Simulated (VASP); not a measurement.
# Ca3TlN (Pm-3m) in VASP: a series of runs

Runs on Ca3TlN. Level: PBEsol. Tasks: single point.

All numbers are computed with VASP 6.6.1; they aren't measurements. Logs are shortened: lines on timing, memory, paths and dates and some standing lists are left out, and cuts for length are marked.

## 1. Starting point

It takes space group Pm-3m (No. 221, cubic). The conventional cell has a = 4.954 Å, b = 4.954 Å, c = 4.954 Å, α = 90.00°, β = 90.00°, γ = 90.00°. Ca (site symmetry 4/mmm) is surrounded by 2 N at 2.48 Å. Around Tl (site symmetry m-3m) lie 12 Ca at 3.50 Å. N (site symmetry m-3m) has 6 Ca at 2.48 Å as nearest neighbours.

The cell comes from a database or a generator and needn't be the stable form of this composition.

## 2. Single point, PBEsol

Input file INCAR:

```
PREC     = Accurate       # precision mode
ENCUT    = 520            # plane-wave cutoff, eV
EDIFF    = 1E-7           # SCF threshold, eV
ISMEAR   = 1              # smearing method
SIGMA    = 0.1            # smearing width, eV
LREAL    = False          # projectors in reciprocal space
LASPH    = True           # aspherical terms in the spheres
NELM     = 100            # most SCF steps
ALGO     = Normal         # electronic algorithm
ISIF     = 2              # what is computed and relaxed
LWAVE    = False          # write WAVECAR
LCHARG   = True           # write CHGCAR
GGA      = PS             # functional
LELF     = True           # ELF
LVHAR    = True         
NBANDS   = 32             # bands
```

Input file KPOINTS:

```
Automatic mesh
0
Gamma
  5 5 5
```

Input file POSCAR:

```
Ca3TlN
1.0
    4.9538240000      0.0000000000      0.0000000000
    0.0000000000      4.9538240000      0.0000000000
    0.0000000000      0.0000000000      4.9538240000
Ca Tl N
3 1 1
Direct
    0.5000000000      0.5000000000      0.0000000000
    0.5000000000      0.0000000000      0.5000000000
    0.0000000000      0.5000000000      0.5000000000
    0.0000000000      0.0000000000      0.0000000000
    0.5000000000      0.5000000000      0.5000000000
```

Potentials or basis: VASP PAW PBE potentials, release 64 (Ca_sv, Tl_d, N).

On the command line:

```bash
$ cat potpaw_PBE.64/Ca_sv/POTCAR potpaw_PBE.64/Tl_d/POTCAR potpaw_PBE.64/N/POTCAR > POTCAR
$ mpirun -np 1 vasp_std > vasp.out
```

OUTCAR:

```text
PREC = Accurate
   ENCUT = 520
   EDIFF = 1E-7
   ISMEAR = 1
   LREAL = False
   LASPH = True
   NELM = 100
   ISIF = 2
   GGA = PS

 ion  position               nearest neighbor table
   1  0.500  0.500  0.000-   4 3.50   4 3.50   4 3.50   4 3.50
   2  0.500  0.000  0.500-   4 3.50   4 3.50   4 3.50   4 3.50
   3  0.000  0.500  0.500-   4 3.50   4 3.50   4 3.50   4 3.50
   4  0.000  0.000  0.000-   1 3.50   2 3.50   3 3.50   2 3.50   3 3.50   1 3.50   3 3.50   3 3.50
                             1 3.50   2 3.50   2 3.50   1 3.50
   5  0.500  0.500  0.500-

  LATTYP: Found a simple cubic cell.
 ALAT       =     4.9538240000

  Lattice vectors:

 A1 = (   4.9538240000,   0.0000000000,   0.0000000000)
 A2 = (   0.0000000000,   4.9538240000,   0.0000000000)
 A3 = (   0.0000000000,   0.0000000000,   4.9538240000)

Analysis of symmetry for initial positions (statically):
=====================================================================
 Subroutine PRICEL returns:
 Original cell was already a primitive cell.

 Routine SETGRP: Setting up the symmetry group for a
 simple cubic supercell.

 Subroutine GETGRP returns: Found 48 space group operations
 (whereof 48 operations were pure point group operations)
 out of a pool of 48 trial point group operations.

The static configuration has the point symmetry O_h .

Analysis of symmetry for dynamics (positions and initial velocities):
=====================================================================
 Subroutine PRICEL returns:
 Original cell was already a primitive cell.

 Routine SETGRP: Setting up the symmetry group for a
 simple cubic supercell.

 Subroutine GETGRP returns: Found 48 space group operations
 (whereof 48 operations were pure point group operations)
 out of a pool of 48 trial point group operations.

The dynamic configuration has the point symmetry O_h .

 Subroutine INISYM returns: Found 48 space group operations
 (whereof 48 operations are pure point group operations),
 and found     1 'primitive' translations

----------------------------------------------------------------------------------------

                                     Primitive cell

  volume of cell :     121.5687

  direct lattice vectors                    reciprocal lattice vectors
     4.953824000  0.000000000  0.000000000     0.201864257  0.000000000  0.000000000
     0.000000000  4.953824000  0.000000000     0.000000000  0.201864257  0.000000000
     0.000000000  0.000000000  4.953824000     0.000000000  0.000000000  0.201864257

  length of vectors
     4.953824000  4.953824000  4.953824000     0.201864257  0.201864257  0.201864257

  position of ions in fractional coordinates (direct lattice)
     0.500000000  0.500000000  0.000000000
     0.500000000  0.000000000  0.500000000
     0.000000000  0.500000000  0.500000000
     0.000000000  0.000000000  0.000000000
     0.500000000  0.500000000  0.500000000

  ion indices of the primitive-cell ions
   primitive index   ion index
                 1           1
                 2           2
                 3           3
                 4           4
                 5           5

----------------------------------------------------------------------------------------

 KPOINTS: Automatic mesh

Automatic generation of k-mesh.
 Grid dimensions read from file:
 generate k-points for:    5    5    5

 Generating k-lattice:

  Cartesian coordinates                     Fractional coordinates (reciprocal lattice)
     0.040372851  0.000000000  0.000000000     0.200000000  0.000000000  0.000000000
     0.000000000  0.040372851  0.000000000     0.000000000  0.200000000  0.000000000
     0.000000000  0.000000000  0.040372851     0.000000000  0.000000000  0.200000000

  Length of vectors
     0.040372851  0.040372851  0.040372851

  Shift w.r.t. Gamma in fractional coordinates (k-lattice)
     0.000000000  0.000000000  0.000000000

 Subroutine IBZKPT returns following result:
 ===========================================

 Found     10 irreducible k-points:

 Following reciprocal coordinates:
            Coordinates               Weight
  0.000000  0.000000  0.000000      1.000000
  0.200000  0.000000  0.000000      6.000000
  0.400000  0.000000  0.000000      6.000000
  0.200000  0.200000  0.000000     12.000000
  0.400000  0.200000  0.000000     24.000000
  0.400000  0.400000  0.000000     12.000000
  0.200000  0.200000  0.200000      8.000000
  0.400000  0.200000  0.200000     24.000000
  0.400000  0.400000  0.200000     24.000000
  0.400000  0.400000  0.400000      8.000000
   k-points           NKPTS =     10   k-points in BZ     NKDIM =     10   number of bands    NBANDS=     32
   number of dos      NEDOS =    301   number of ions     NIONS =      5
   total plane-waves  NPLWV =  64000
   dimension x,y,z NGX =    40 NGY =   40 NGZ =   40
   dimension x,y,z NGXF=    80 NGYF=   80 NGZF=   80
   ions per type =               3   1   1
   NGX,Y,Z   is equivalent  to a cutoff of  13.42, 13.42, 13.42 a.u.
   NGXF,Y,Z  is equivalent  to a cutoff of  26.85, 26.85, 26.85 a.u.
 SYSTEM =  unknown system
   PREC   = accura    normal or accurate (medium, high low for compatibility)
   ISTART =      0    job   : 0-new  1-cont  2-samecut
   ICHARG =      2    charge: 1-file 2-atom 10-const
   ISPIN  =      1    spin polarized calculation?
   LNONCOLLINEAR =      F non collinear calculations
   LSORBIT =      F    spin-orbit coupling
   LASPH  =      T    aspherical Exc in radial PAW
   ENCUT  =  520.0 eV  38.22 Ry    6.18 a.u.   9.21  9.21  9.21*2*pi/ulx,y,z
   NELM   =    100;   NELMIN=  2; NELMDL= -5     # of ELM steps
   EDIFF  = 0.1E-06   stopping-criterion for ELM
   LREAL  =      F    real-space projection
   EDIFFG = 0.1E-05   stopping-criterion for IOM
   NSW    =      0    number of steps for IOM
   IBRION =     -1    ionic relax: 0-MD 1-quasi-New 2-CG
   NFREE  =      0    steps in history (QN), initial steepest desc. (CG)
   ISIF   =      2    stress and relaxation
   ISYM   =      2    0-nonsym 1-usesym 2-fastsym
   POTIM  = 0.5000    time-step for ionic-motion
   TEBEG  =    0.0;   TEEND  =   0.0 temperature during run
   PSTRESS=    0.0 pullay stress
   NELECT =      48.0000    total number of electrons
   NUPDOWN=      -1.0000    fix difference up-down
   EMIN   =  10.00;   EMAX   =-10.00  energy-range for DOS
   EFERMI =   0.00;   METHOD = LEGACY
   ISMEAR =     1;   SIGMA  =   0.10  broadening in eV -4-tet -1-fermi 0-gaus
   EFERMI_NEDOS =   21; number of points for ismear=-14 and -15
   IALGO  =     38    algorithm
   IMIX   =      4    mixing-type and parameters
     AMIX     =   0.40;   BMIX     =  1.00
     AMIX_MAG =   1.60;   BMIX_MAG =  1.00
  volume/ion in A,a.u.               =      24.31       164.08
  Fermi-wavevector in a.u.,A,eV,Ry     =   1.201014  2.269587 19.625509  1.442434
  Thomas-Fermi vector in A             =   2.336834
   LORBIT       =      0    0 simple, 1 ext, 2 COOP (PROOUT), +10 PAW based schemes
   GGA     = PS    functional components
   LHFCALC =     F    Hartree Fock is set to
   AEXX    =    0.0000 exact exchange contribution
   IVDW    =     0    specifies the selected vdW correction
   LEPSILON=     F    determine dielectric tensor
   LRPA    =     F    only Hartree local field effects (RPA)
 non-spin polarized calculation
 Methfessel and Paxton  Order N= 1 SIGMA  =   0.10
  energy-cutoff  :      520.00
  volume of cell :      121.57
 maximum number of plane-waves:      3295
 NGX is ok and might be reduce to    40
   NGX = 19   NGY = 19   NGZ = 19

 number of electron      48.0000004 magnetization

 Free energy of the ion-electron system (eV)
  ---------------------------------------------------
  ext. energy  EPLUGINS =         0.00000000
  ---------------------------------------------------
  free energy    TOTEN  =       -21.07379203 eV

  energy without entropy =      -21.06327024  energy(sigma->0) =      -21.07028477

 E-fermi :   3.6345     XC(G=0):  -9.5449

 val. band max:        3.6156262411   @ k =   0.4000   0.2000   0.2000
 cond. band min:       3.6370602723   @ k =   0.4000   0.4000   0.2000
 fundamental gap:      0.0214340312
 Fermi energy:         3.6344929328

 k-point     1 :       0.0000    0.0000    0.0000
  band No.  band energies     occupation
      1     -36.5322      2.00000
      2     -36.4690      2.00000
      3     -36.4690      2.00000
      4     -17.8027      2.00000
      5     -17.8027      2.00000
      6     -17.8027      2.00000
[... 24 lines left out ...]
     31       6.4444      0.00000
     32       8.1633      0.00000

 k-point     2 :       0.2000    0.0000    0.0000
  band No.  band energies     occupation
      1     -36.5269      2.00000
      2     -36.4743      2.00000
      3     -36.4690      2.00000
      4     -17.7884      2.00000
      5     -17.7884      2.00000
      6     -17.7875      2.00000
[... 24 lines left out ...]
     31       7.6468      0.00000
     32       7.9272      0.00000

 k-point     3 :       0.4000    0.0000    0.0000
  band No.  band energies     occupation
      1     -36.5145      2.00000
      2     -36.4864      2.00000
      3     -36.4689      2.00000
      4     -17.7574      2.00000
      5     -17.7574      2.00000
      6     -17.7547      2.00000
[... 24 lines left out ...]
     31       7.6352      0.00000
     32       7.6352      0.00000

 k-point     4 :       0.2000    0.2000    0.0000
  band No.  band energies     occupation
      1     -36.5219      2.00000
      2     -36.4762      2.00000
      3     -36.4718      2.00000
      4     -17.8057      2.00000
      5     -17.7747      2.00000
      6     -17.7549      2.00000
[... 164 lines left out ...]
     31       7.4674      0.00000
     32       8.0812      0.00000

 k-point     9 :       0.4000    0.4000    0.2000
  band No.  band energies     occupation
      1     -36.4982      2.00000
      2     -36.4876      2.00000
      3     -36.4832      2.00000
      4     -17.8342      2.00000
      5     -17.7982      2.00000
      6     -17.7842      2.00000
[... 24 lines left out ...]
     31       7.6639      0.00000
     32       7.8680      0.00000

 k-point    10 :       0.4000    0.4000    0.4000
  band No.  band energies     occupation
      1     -36.4935      2.00000
      2     -36.4875      2.00000
      3     -36.4875      2.00000
      4     -17.8429      2.00000
      5     -17.8283      2.00000
      6     -17.8283      2.00000
[... 24 lines left out ...]
     31       7.3209      0.00000
     32       8.0017      0.00000

------------------------ aborting loop because EDIFF is reached ----------------------------------------

  FORCE on cell =-STRESS in cart. coord.  units (eV):
  Direction    XX          YY          ZZ          XY          YZ          ZX
  --------------------------------------------------------------------------------------
  -------------------------------------------------------------------------------------
  Total       -1.5951616     -1.5951616     -1.5951616      0.0000000      0.0000000      0.0000000
  in kB      -21.0229454    -21.0229454    -21.0229454      0.0000000      0.0000000      0.0000000
  external PRESSURE =     -21.0229454 kB  Pullay stress =       0.0000000 kB

 VOLUME and BASIS-vectors are now :
 -----------------------------------------------------------------------------
  energy-cutoff  :      520.00
  volume of cell :      121.57
      direct lattice vectors                 reciprocal lattice vectors
     4.953824000  0.000000000  0.000000000     0.201864257  0.000000000  0.000000000
     0.000000000  4.953824000  0.000000000     0.000000000  0.201864257  0.000000000
     0.000000000  0.000000000  4.953824000     0.000000000  0.000000000  0.201864257

 POSITION                                       TOTAL-FORCE (eV/Angst)
 -----------------------------------------------------------------------------------
      2.47691      2.47691      0.00000         0.000000      0.000000      0.000000
      2.47691      0.00000      2.47691         0.000000      0.000000      0.000000
      0.00000      2.47691      2.47691         0.000000      0.000000      0.000000
      0.00000      0.00000      0.00000         0.000000      0.000000      0.000000
      2.47691      2.47691      2.47691         0.000000      0.000000      0.000000
 -----------------------------------------------------------------------------------
    total drift:                               -0.000000      0.000000     -0.000000

  FREE ENERGIE OF THE ION-ELECTRON SYSTEM (eV)
  ---------------------------------------------------
  free  energy   TOTEN  =       -21.0737920345 eV

  energy  without entropy=      -21.0632702351  energy(sigma->0) =      -21.07028477
```

It took 56 s on 1 thread of Intel Xeon Platinum 8488C (Sapphire Rapids), shared host; peak memory 0.25 GiB.

What came out:

- Free energy: -21.0738 eV
- Pressure: -2.1 GPa
- Band gap on the k mesh: none (metal or under the smearing width)

Caveat: the PAW data sets were made with another functional, which shifts forces and pressure a little. The run has no spin-orbit coupling, so splittings on Tl are missing.

## 3. Single point, PBEsol

Input file INCAR:

```
PREC = Accurate
ENCUT = 520
EDIFF = 1E-6
ISMEAR = 1
SIGMA = 0.1
LREAL = F
LASPH = T
NELM = 100
ALGO = Normal
ISIF = 2
LWAVE = F
LCHARG = T
GGA = PS
LELF = T
LVHAR = T
NBANDS = 32
```

Input file KPOINTS:

```
regular mesh
0
Gamma
  5 5 5
```

POSCAR is that of step 2.

Potentials or basis: VASP PAW PBE potentials, release 64 (Ca_sv, Tl_d, N).

On the command line:

```bash
$ cat potpaw_PBE.64/Ca_sv/POTCAR potpaw_PBE.64/Tl_d/POTCAR potpaw_PBE.64/N/POTCAR > POTCAR
$ mpirun -np 1 vasp_std > vasp.out
```

OUTCAR:

```text
PREC = Accurate
   ENCUT = 520
   EDIFF = 1E-6
   ISMEAR = 1
   LREAL = F
   LASPH = T
   NELM = 100
   ISIF = 2
   GGA = PS

 ion  position               nearest neighbor table
   1  0.500  0.500  0.000-   4 3.50   4 3.50   4 3.50   4 3.50
   2  0.500  0.000  0.500-   4 3.50   4 3.50   4 3.50   4 3.50
   3  0.000  0.500  0.500-   4 3.50   4 3.50   4 3.50   4 3.50
   4  0.000  0.000  0.000-   1 3.50   2 3.50   3 3.50   2 3.50   3 3.50   1 3.50   3 3.50   3 3.50
                             1 3.50   2 3.50   2 3.50   1 3.50
[... 539 lines left out ...]
  --------------------------------------------------------------------------------------
  -------------------------------------------------------------------------------------
  Total       -1.6006059     -1.6006059     -1.6006059      0.0000000     -0.0000000     -0.0000000
  in kB      -21.0946968    -21.0946968    -21.0946968      0.0000000     -0.0000000     -0.0000000
  external PRESSURE =     -21.0946968 kB  Pullay stress =       0.0000000 kB

 VOLUME and BASIS-vectors are now :
 -----------------------------------------------------------------------------
  energy-cutoff  :      520.00
  volume of cell :      121.57
      direct lattice vectors                 reciprocal lattice vectors
     4.953824000  0.000000000  0.000000000     0.201864257  0.000000000  0.000000000
     0.000000000  4.953824000  0.000000000     0.000000000  0.201864257  0.000000000
     0.000000000  0.000000000  4.953824000     0.000000000  0.000000000  0.201864257

 POSITION                                       TOTAL-FORCE (eV/Angst)
 -----------------------------------------------------------------------------------
      2.47691      2.47691      0.00000         0.000000      0.000000      0.000000
      2.47691      0.00000      2.47691         0.000000      0.000000      0.000000
      0.00000      2.47691      2.47691         0.000000      0.000000      0.000000
      0.00000      0.00000      0.00000         0.000000      0.000000      0.000000
      2.47691      2.47691      2.47691         0.000000      0.000000      0.000000
 -----------------------------------------------------------------------------------
    total drift:                               -0.000000      0.000000     -0.000000

  FREE ENERGIE OF THE ION-ELECTRON SYSTEM (eV)
  ---------------------------------------------------
  free  energy   TOTEN  =       -21.0737919136 eV

  energy  without entropy=      -21.0632708066  energy(sigma->0) =      -21.07028488
```

stdout:

```text
POSCAR found type information on POSCAR CaTlN
 POSCAR found :  3 types and       5 ions
 scaLAPACK will be used
 -----------------------------------------------------------------------------
|                                                                             |
|                                                                             |
|     You enforced a specific xc type in the INCAR file but a different       |
|     I HOPE YOU KNOW WHAT YOU ARE DOING!                                     |
|                                                                             |
 -----------------------------------------------------------------------------

 LDA part: xc-table for (Slater+PW92), standard interpolation
 POSCAR, INCAR and KPOINTS ok, starting setup
 FFT: planning ... GRIDC
 FFT: planning ... GRID_SOFT
 FFT: planning ... GRID
 WAVECAR not read
 entering main loop
```

It took 55 s on 1 thread of Intel Xeon Platinum 8488C (Sapphire Rapids), shared host; peak memory 0.25 GiB.

What came out:

```
Free energy            : -21.0738 eV
Pressure               : -2.1 GPa
Band gap on the k mesh : none (metal or under the smearing width)
```

Caveat: the PAW data sets were made with another functional, which shifts forces and pressure a little. The run has no spin-orbit coupling, so splittings on Tl are missing.
